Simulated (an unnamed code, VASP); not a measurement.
# CuF2 (CuF2 monolayer) in two plane-wave programs, part 2 of 2

One calculation is typed for both programs; each brings its own data sets. How far apart do they land? The cell is taken from a series of runs on this material, whose earlier steps may have relaxed, scaled, displaced or heated it; both programs get it as it stands.

VASP 6.6.1 and the unnamed code.

So far: The starting structure; the unnamed code: single point, r2SCAN, DFT+U.

### 3. VASP: single point, r2SCAN, DFT+U

Level of this step: r2SCAN, DFT+U (Cu d 3.9 eV), spin-polarised from a ferromagnetic start; plane waves and PAW (Cu, F) (VASP).

The same cell, functional, mesh and smearing now go to VASP, with its own data sets.

Lines of VASP's logs that name or quote its potential files are left out.

File INCAR:

```
SYSTEM = CuF2
PREC = Accurate
ENCUT = 580
EDIFF = 1E-06
NELM = 200
ISMEAR = -1
SIGMA = 0.03
LREAL = .FALSE.
ALGO = Normal
METAGGA = R2SCAN
LASPH = .TRUE.
NBANDS = 36
ISPIN = 2
MAGMOM = 0.83 0.83 0.08 0.08 0.08 0.08
LDAU = .TRUE.
LDAUTYPE = 2
LDAUL = 2 -1
LDAUU = 3.9 0
LDAUJ = 0 0
LDAUPRINT = 1
LMAXMIX = 4
LORBIT = 11
LWAVE = .FALSE.
LCHARG = .FALSE.
ISIF = 2
GGA_COMPAT = .FALSE.
LMIXTAU = .TRUE.
KPAR = 2
```

File POSCAR:

```
CuF2
1.0
    3.7327980000      0.0000000000      0.0000000000
    0.0000000000      7.4655960000      0.0000000000
    0.0000000000      0.0000000000     15.0000000000
Cu F
2 4
Direct
    0.0000000000      0.0000000000      0.5000000000
    0.0000000000      0.5000000000      0.5000000000
    0.5000000000      0.0000000000      0.5000000000
    0.5000000000      0.5000000000      0.5000000000
    0.0000000000      0.2500000000      0.5000000000
    0.0000000000      0.7500000000      0.5000000000
```

File KPOINTS:

```
Automatic mesh
0
Gamma
7 4 1
0 0 0
```

PAW data sets: Cu and F (PBE family, release 64).

Command:

```console
> mpirun -np 2 vasp_std
```

Numbers of over 12 decimals in the logs are rounded to 6 here.

Log:

```text
[banner, memory and clock lines left out]
running    2 mpi-ranks, on    1 nodes
 distrk:  each k-point on    1 cores,    2 groups
 distr:  one band on    1 cores,    1 groups

 POSCAR found type information on POSCAR CuF
 POSCAR found :  2 types and       6 ions
|                                                                             |
|               ----> ADVICE to this user running VASP <----                  |
|                                                                             |
|     You enforced a specific xc type in the INCAR file but a different       |
|     [... a line on the potential file left out ...]
|     I HOPE YOU KNOW WHAT YOU ARE DOING!                                     |
|                                                                             |

 LDA part: xc-table for (None), standard interpolation
 POSCAR, INCAR and KPOINTS ok, starting setup
 FFT: planning ... GRIDC
 FFT: planning ... GRID_SOFT
 FFT: planning ... GRID
 WAVECAR not read
 entering main loop
       N       E                     dE             d eps       ncg     rms          rms(c)
DAV:   1     0.551360966005E+03    0.55136E+03   -0.19741E+04  1728   0.122E+03
DAV:   2     0.589576189757E+02   -0.49240E+03   -0.43729E+03  2112   0.313E+02
DAV:   3    -0.532417891928E+02   -0.11220E+03   -0.10845E+03  2320   0.173E+02
DAV:   4    -0.586826850765E+02   -0.54409E+01   -0.54002E+01  2228   0.497E+01
DAV:   5    -0.587926528016E+02   -0.10997E+00   -0.10990E+00  2108   0.640E+00    0.146E+01
DAV:   6    -0.486601558712E+02    0.10132E+02   -0.31603E+01  2420   0.996E+01    0.536E+00
DAV:   7    -0.438225575777E+02    0.48376E+01   -0.54800E+00  2556   0.214E+01    0.360E+00
DAV:   8    -0.458907011455E+02   -0.20681E+01   -0.60784E-01  2384   0.166E+01    0.218E+00
DAV:   9    -0.428887885240E+02    0.30019E+01   -0.89136E-01  2384   0.134E+01    0.124E+00
DAV:  10    -0.428138873547E+02    0.74901E-01   -0.19539E-01  2444   0.481E+00    0.543E-01
DAV:  11    -0.428139414038E+02   -0.54049E-04   -0.47423E-02  2188   0.237E+00    0.168E-01
DAV:  12    -0.425467383832E+02    0.26720E+00   -0.36489E-02  2184   0.206E+00    0.116E-01
DAV:  13    -0.421704843189E+02    0.37625E+00   -0.12742E-01  1800   0.298E+00    0.145E-01
DAV:  14    -0.421879640134E+02   -0.17480E-01   -0.49461E-02  1744   0.198E+00    0.147E-01
[...]
DAV:  26    -0.422039522388E+02   -0.33200E-03   -0.10025E-04  1728   0.103E-01    0.505E-03
DAV:  27    -0.422048627422E+02   -0.91050E-03   -0.22380E-04  1728   0.143E-01    0.398E-03
DAV:  28    -0.422053485870E+02   -0.48584E-03   -0.64315E-05  1728   0.851E-02    0.373E-03
DAV:  29    -0.422056374781E+02   -0.28889E-03   -0.12635E-04  1728   0.104E-01    0.279E-03
DAV:  30    -0.422061316355E+02   -0.49416E-03   -0.82534E-05  1728   0.821E-02    0.160E-03
DAV:  31    -0.422064128195E+02   -0.28118E-03   -0.53414E-05  1736   0.582E-02    0.481E-04
DAV:  32    -0.422064182176E+02   -0.53981E-05   -0.58306E-06  1600   0.249E-02    0.564E-04
DAV:  33    -0.422064183154E+02   -0.97817E-07   -0.60836E-06  1544   0.244E-02
   1 F= -.42206418E+02 E0= -.42206418E+02  d E =-.937914E-11  mag=     2.0000
```

OUTCAR, selected parts (step 3):

```text
ion  position               nearest neighbor table
   1  0.000  0.000  0.500-   3 1.87   5 1.87   6 1.87   3 1.87
   2  0.000  0.500  0.500-   4 1.87   5 1.87   6 1.87   4 1.87
   3  0.500  0.000  0.500-   1 1.87   1 1.87
   4  0.500  0.500  0.500-   2 1.87   2 1.87
   5  0.000  0.250  0.500-   1 1.87   2 1.87
   6  0.000  0.750  0.500-   1 1.87   2 1.87

  LATTYP: Found a simple orthorhombic cell.
 ALAT       =     3.7327980000
 B/A-ratio  =     2.0000000000
 C/A-ratio  =     4.0184333575

 Subroutine GETGRP returns: Found  8 space group operations
 (whereof  8 operations were pure point group operations)

The static configuration has the point symmetry D_2h.

 Found     12 irreducible k-points:

   k-points           NKPTS =     12   k-points in BZ     NKDIM =     12   number of bands    NBANDS=     36

   dimension x,y,z NGX =    30 NGY =   60 NGZ =  120
   dimension x,y,z NGXF=    60 NGYF=  120 NGZF=  240

   ENCUT  =  580.0 eV  42.63 Ry    6.53 a.u.   7.33 14.66 29.46*2*pi/ulx,y,z

   NELECT =      50.0000    total number of electrons

 k-points in reciprocal lattice and weights: Automatic mesh
   0.00000000  0.00000000  0.00000000       0.036
   0.14285714  0.00000000  0.00000000       0.071
   0.28571429  0.00000000  0.00000000       0.071
   0.42857143  0.00000000  0.00000000       0.071
   0.00000000  0.25000000  0.00000000       0.071
   0.14285714  0.25000000  0.00000000       0.143
   0.28571429  0.25000000  0.00000000       0.143
   0.42857143  0.25000000  0.00000000       0.143
   0.00000000  0.50000000  0.00000000       0.036
   0.14285714  0.50000000  0.00000000       0.071
   0.28571429  0.50000000  0.00000000       0.071
   0.42857143  0.50000000  0.00000000       0.071

atom =   1  type =  1  l = 2

 onsite density matrix

spin component  1

  0.9884  0.0000 -0.0000 -0.0000  0.0000
  0.0000  0.9811  0.0000  0.0000 -0.0000
 -0.0000  0.0000  0.9679  0.0000  0.0000
 -0.0000  0.0000  0.0000  0.9811 -0.0000
  0.0000 -0.0000  0.0000 -0.0000  1.0373

spin component  2

  0.9883 -0.0000 -0.0000  0.0000 -0.0000
 -0.0000  0.9798 -0.0000 -0.0000  0.0000
 -0.0000 -0.0000  0.9599 -0.0000 -0.0001
  0.0000 -0.0000 -0.0000  0.9798  0.0000
 -0.0000  0.0000 -0.0001  0.0000  0.1972

 occupancies and eigenvectors

  o =  0.1972  v =  0.0000  0.0000  0.0000  0.0000  0.0000  0.0000 -0.0000 -0.0001  0.0000 -1.0000      0.0000  0.0000  0.0000  0.0000  0.0000  0.0000  0.0000  0.0000  0.0000  0.0000
  o =  0.9599  v =  0.0000  0.0000  0.0000  0.0000  0.0000  0.0000  0.0000 -1.0000 -0.0000  0.0001      0.0000  0.0000  0.0000  0.0000  0.0000  0.0000  0.0000  0.0000  0.0000  0.0000
  o =  0.9679  v =  0.0000  0.0000  1.0000 -0.0000 -0.0000  0.0000  0.0000  0.0000  0.0000  0.0000      0.0000  0.0000  0.0000  0.0000  0.0000  0.0000  0.0000  0.0000  0.0000  0.0000
  o =  0.9798  v =  0.0000  0.0000  0.0000  0.0000  0.0000  0.0000 -0.0000 -0.0000  1.0000  0.0000      0.0000  0.0000  0.0000  0.0000  0.0000  0.0000  0.0000  0.0000  0.0000  0.0000
  o =  0.9798  v =  0.0000  0.0000  0.0000  0.0000  0.0000  0.0000 -1.0000 -0.0000 -0.0000  0.0000      0.0000  0.0000  0.0000  0.0000  0.0000  0.0000  0.0000  0.0000  0.0000  0.0000
  o =  0.9811  v =  0.0000 -0.0000  0.0000  1.0000 -0.0000  0.0000  0.0000  0.0000  0.0000  0.0000      0.0000  0.0000  0.0000  0.0000  0.0000  0.0000  0.0000  0.0000  0.0000  0.0000
  o =  0.9811  v =  0.0000 -1.0000  0.0000 -0.0000  0.0000  0.0000  0.0000  0.0000  0.0000  0.0000      0.0000  0.0000  0.0000  0.0000  0.0000  0.0000  0.0000  0.0000  0.0000  0.0000
  o =  0.9883  v =  0.0000  0.0000  0.0000  0.0000  0.0000  1.0000  0.0000  0.0000  0.0000  0.0000      0.0000  0.0000  0.0000  0.0000  0.0000  0.0000  0.0000  0.0000  0.0000  0.0000
  o =  0.9884  v =  1.0000  0.0000  0.0000  0.0000  0.0000  0.0000  0.0000  0.0000  0.0000  0.0000      0.0000  0.0000  0.0000  0.0000  0.0000  0.0000  0.0000  0.0000  0.0000  0.0000
  o =  1.0373  v =  0.0000  0.0000  0.0000  0.0000  1.0000  0.0000  0.0000  0.0000  0.0000  0.0000      0.0000  0.0000  0.0000  0.0000  0.0000  0.0000  0.0000  0.0000  0.0000  0.0000

atom =   2  type =  1  l = 2

 onsite density matrix

spin component  1

  0.9884  0.0000 -0.0000 -0.0000  0.0000
  0.0000  0.9811  0.0000 -0.0000  0.0000
 -0.0000  0.0000  0.9679  0.0000  0.0000
 -0.0000 -0.0000  0.0000  0.9811 -0.0000
  0.0000  0.0000  0.0000 -0.0000  1.0373

spin component  2

  0.9883 -0.0000 -0.0000  0.0000 -0.0000
 -0.0000  0.9798 -0.0000 -0.0000 -0.0000
 -0.0000 -0.0000  0.9599 -0.0000 -0.0001
  0.0000 -0.0000 -0.0000  0.9798  0.0000
 -0.0000 -0.0000 -0.0001  0.0000  0.1972

 occupancies and eigenvectors

  o =  0.1972  v =  0.0000  0.0000  0.0000  0.0000  0.0000  0.0000 -0.0000 -0.0001  0.0000 -1.0000      0.0000  0.0000  0.0000  0.0000  0.0000  0.0000  0.0000  0.0000  0.0000  0.0000
  o =  0.9599  v =  0.0000  0.0000  0.0000  0.0000  0.0000  0.0000  0.0000 -1.0000 -0.0000  0.0001      0.0000  0.0000  0.0000  0.0000  0.0000  0.0000  0.0000  0.0000  0.0000  0.0000
  o =  0.9679  v =  0.0000  0.0000  1.0000 -0.0000 -0.0000  0.0000  0.0000  0.0000  0.0000  0.0000      0.0000  0.0000  0.0000  0.0000  0.0000  0.0000  0.0000  0.0000  0.0000  0.0000
  o =  0.9798  v =  0.0000  0.0000  0.0000  0.0000  0.0000  0.0000  0.0000 -0.0000  1.0000 -0.0000      0.0000  0.0000  0.0000  0.0000  0.0000  0.0000  0.0000  0.0000  0.0000  0.0000
  o =  0.9798  v =  0.0000  0.0000  0.0000  0.0000  0.0000  0.0000 -1.0000 -0.0000  0.0000  0.0000      0.0000  0.0000  0.0000  0.0000  0.0000  0.0000  0.0000  0.0000  0.0000  0.0000
  o =  0.9811  v =  0.0000  0.0000 -0.0000 -1.0000 -0.0000  0.0000  0.0000  0.0000  0.0000  0.0000      0.0000  0.0000  0.0000  0.0000  0.0000  0.0000  0.0000  0.0000  0.0000  0.0000
  o =  0.9811  v =  0.0000 -1.0000  0.0000 -0.0000  0.0000  0.0000  0.0000  0.0000  0.0000  0.0000      0.0000  0.0000  0.0000  0.0000  0.0000  0.0000  0.0000  0.0000  0.0000  0.0000
  o =  0.9883  v =  0.0000  0.0000  0.0000  0.0000  0.0000  1.0000  0.0000  0.0000  0.0000  0.0000      0.0000  0.0000  0.0000  0.0000  0.0000  0.0000  0.0000  0.0000  0.0000  0.0000
  o =  0.9884  v =  1.0000  0.0000  0.0000  0.0000  0.0000  0.0000  0.0000  0.0000  0.0000  0.0000      0.0000  0.0000  0.0000  0.0000  0.0000  0.0000  0.0000  0.0000  0.0000  0.0000
  o =  1.0373  v =  0.0000  0.0000  0.0000 -0.0000  1.0000  0.0000  0.0000  0.0000  0.0000  0.0000      0.0000  0.0000  0.0000  0.0000  0.0000  0.0000  0.0000  0.0000  0.0000  0.0000

 average (electrostatic) potential at core
       1 -81.6648       2 -81.6648       3 -87.3989       4 -87.3989       5 -87.3988
       6 -87.3988

 E-fermi :  -5.0931

 spin component 1
 k-point     1 :       0.0000    0.0000    0.0000
  band No.  band energies     occupation
    ...
     22      -7.8056      1.00000
     23      -7.6355      1.00000
     24      -7.6355      1.00000
     25      -7.2960      1.00000
     26      -7.2380      1.00000
     27      -0.7502      0.00000
     28       1.0221      0.00000
     29       1.4077      0.00000
     30       1.9157      0.00000
     31       2.5764      0.00000
    ...

 k-point     2 :       0.1429    0.0000    0.0000
  band No.  band energies     occupation
    ...
     22      -7.6960      1.00000
     23      -7.5545      1.00000
     24      -7.3190      1.00000
     25      -7.2919      1.00000
     26      -7.2197      1.00000
     27      -0.4063      0.00000
     28       1.1980      0.00000
     29       1.6360      0.00000
     30       2.1384      0.00000
     31       2.6500      0.00000
    ...

 k-point     3 :       0.2857    0.0000    0.0000
  band No.  band energies     occupation
    ...
     22      -7.5428      1.00000
     23      -7.3838      1.00000
     24      -7.2828      1.00000
     25      -7.1063      1.00000
     26      -6.3688      1.00000
     27       0.4960      0.00000
     28       1.7034      0.00000
     29       2.3128      0.00000
     30       2.7988      0.00000
     31       2.8171      0.00000
    ...

 k-point     4 :       0.4286    0.0000    0.0000
  band No.  band energies     occupation
    ...
     22      -7.3183      1.00000
     23      -7.2753      1.00000
     24      -7.2561      1.00000
     25      -6.9270      1.00000
     26      -5.7651      1.00000
     27       1.6205      0.00000
     28       2.3982      0.00000
     29       2.9503      0.00000
     30       3.3235      0.00000
     31       3.7571      0.00000
    ...

 k-point     5 :       0.0000    0.2500    0.0000
  band No.  band energies     occupation
    ...
     22      -7.8139      1.00000
     23      -7.6831      1.00000
     24      -7.5721      1.00000
     25      -7.3897      1.00000
     26      -7.2919      1.00000
     27      -0.4847      0.00000
     28       1.1570      0.00000
     29       1.2092      0.00000
     30       1.5826      0.00000
     31       2.1407      0.00000
    ...

 k-point     6 :       0.1429    0.2500    0.0000
  band No.  band energies     occupation
    ...
     22      -7.7376      1.00000
     23      -7.5498      1.00000
     24      -7.4477      1.00000
     25      -7.3843      1.00000
     26      -7.1708      1.00000
     27      -0.1668      0.00000
     28       1.3292      0.00000
     29       1.4402      0.00000
     30       1.8099      0.00000
     31       2.2652      0.00000
    ...

  Total       -0.3280555     -0.3255687     -0.1969963      0.0000000      0.0000000      0.0000000
  in kB       -1.2573831     -1.2478518     -0.7550547      0.0000000      0.0000000      0.0000000
  external PRESSURE =      -1.0867632 kB  Pullay stress =       0.0000000 kB

  energy-cutoff  :      580.00
  volume of cell :      418.01
      direct lattice vectors                 reciprocal lattice vectors
     3.732798000  0.000000000  0.000000000     0.267895557  0.000000000  0.000000000
     0.000000000  7.465596000  0.000000000     0.000000000  0.133947779  0.000000000
     0.000000000  0.000000000 15.000000000     0.000000000  0.000000000  0.066666667

 POSITION                                       TOTAL-FORCE (eV/Angst)
 -----------------------------------------------------------------------------------
      0.00000      0.00000      7.50000        -0.000000     -0.000000      0.000000
      0.00000      3.73280      7.50000        -0.000000     -0.000000      0.000000
      1.86640      0.00000      7.50000        -0.000000     -0.000000     -0.000000
      1.86640      3.73280      7.50000        -0.000000      0.000000     -0.000000
      0.00000      1.86640      7.50000         0.000000      0.000000     -0.000000
      0.00000      5.59920      7.50000        -0.000000      0.000000     -0.000000
 -----------------------------------------------------------------------------------
    total drift:                                0.000000      0.000000      0.000000

  FREE ENERGIE OF THE ION-ELECTRON SYSTEM (eV)
  ---------------------------------------------------
  free  energy   TOTEN  =       -42.2064183154 eV

  energy  without entropy=      -42.2064183154  energy(sigma->0) =      -42.20641832

 total charge
# of ion       s       p       d       tot
------------------------------------------
    1        0.319   0.368   9.042   9.729
    2        0.319   0.368   9.042   9.729
    3        1.730   4.409   0.000   6.138
    4        1.730   4.409   0.000   6.138
    5        1.730   4.409   0.000   6.138
    6        1.730   4.409   0.000   6.138
--------------------------------------------------
tot          7.556  18.371  18.084  44.011

 magnetization (x)
# of ion       s       p       d       tot
------------------------------------------
    1        0.007   0.009   0.851   0.867
    2        0.007   0.009   0.851   0.867
    3        0.006   0.066   0.000   0.071
    4        0.006   0.066   0.000   0.071
    5        0.006   0.066   0.000   0.071
    6        0.006   0.066   0.000   0.071
--------------------------------------------------
tot          0.036   0.280   1.702   2.018

[... 6 further parts left out ...]
```

### 4. Comparison

Known differences besides the potentials themselves: VASP starts from the moments at which the unnamed code ended; U acts on the PAW sphere in VASP and on atomic orbitals in the unnamed code, so only states and trends compare; VASP keeps PBE cores, the unnamed code makes them for the functional; the data sets hold 66 valence electrons in the unnamed code (on its default PAW (the set named soft_2) files) and 50 in VASP; the cutoff is 500 eV in the unnamed code and 580 eV in VASP; site moments are counted in spheres of each program's own size. Total energies have different zeros and are not compared.

The two programs side by side:

| quantity | unnamed code | VASP | difference |
| --- | --- | --- | --- |
| gap on the k mesh (eV) | 1.618 | 2.020 | -0.401 |
| total moment (μB) | 2.00 | 2.00 | 0.00 |
| moment on Cu1 (μB) | 0.83 | 0.87 | -0.04 |
| moment on Cu2 (μB) | 0.83 | 0.87 | -0.04 |
| moment on F3 (μB) | 0.08 | 0.07 | +0.01 |
| moment on F4 (μB) | 0.08 | 0.07 | +0.01 |
| moment on F5 (μB) | 0.08 | 0.07 | +0.01 |
| moment on F6 (μB) | 0.08 | 0.07 | +0.01 |

A gap on the mesh is an upper bound, since the band edges may lie between its points. Where the cell holds vacuum, a pressure given here is an average over it and none of the material.

### 5. Further runs

Further runs change the set-up of one program: the unnamed code's method, potentials or start, or VASP's data sets, cutoff or form of LDA. The table gives the unnamed code less VASP for each quantity, since a change that brings one quantity closer may part another.

| run | gap on the k mesh (eV) | total moment (μB) |
| --- | --- | --- |
| as above | -0.40 | 0 |
| VASP with the data sets Cu_sv_GW and F and a cutoff of 670 eV | -0.70 | 0 |

### 6. Summary of results

- difference in gap on the k mesh (single point, r2SCAN, DFT+U): -0.40 eV

The difference in gap on the k mesh is -0.40 eV (single point, r2SCAN, DFT+U). The data sets hold unlike numbers of valence electrons (66 in the unnamed code and 50 in VASP), so part of the differences may come from the potentials. Single point, r2SCAN, DFT+U, VASP with the data sets Cu_sv_GW and F and a cutoff of 670 eV: the difference in gap on the k mesh goes from -0.40 to -0.70 eV. How closely two codes agree says nothing of how well the functional describes the real material.

[Lines on the potential files, build, host, timing and source positions are cut from VASP's logs without a mark.]

[Logs are printed without paths, hosts, clocks, repeated set-up lines and the standing remarks that a program may print on its own settings, such as how far it seeks lower states.]

[Hosts, paths, dates, database ids (printed as entryN), source tags and the programs' standing remarks are cut or masked in the printed files.]

[VASP runs that did not converge can be left out without a line of their own.]
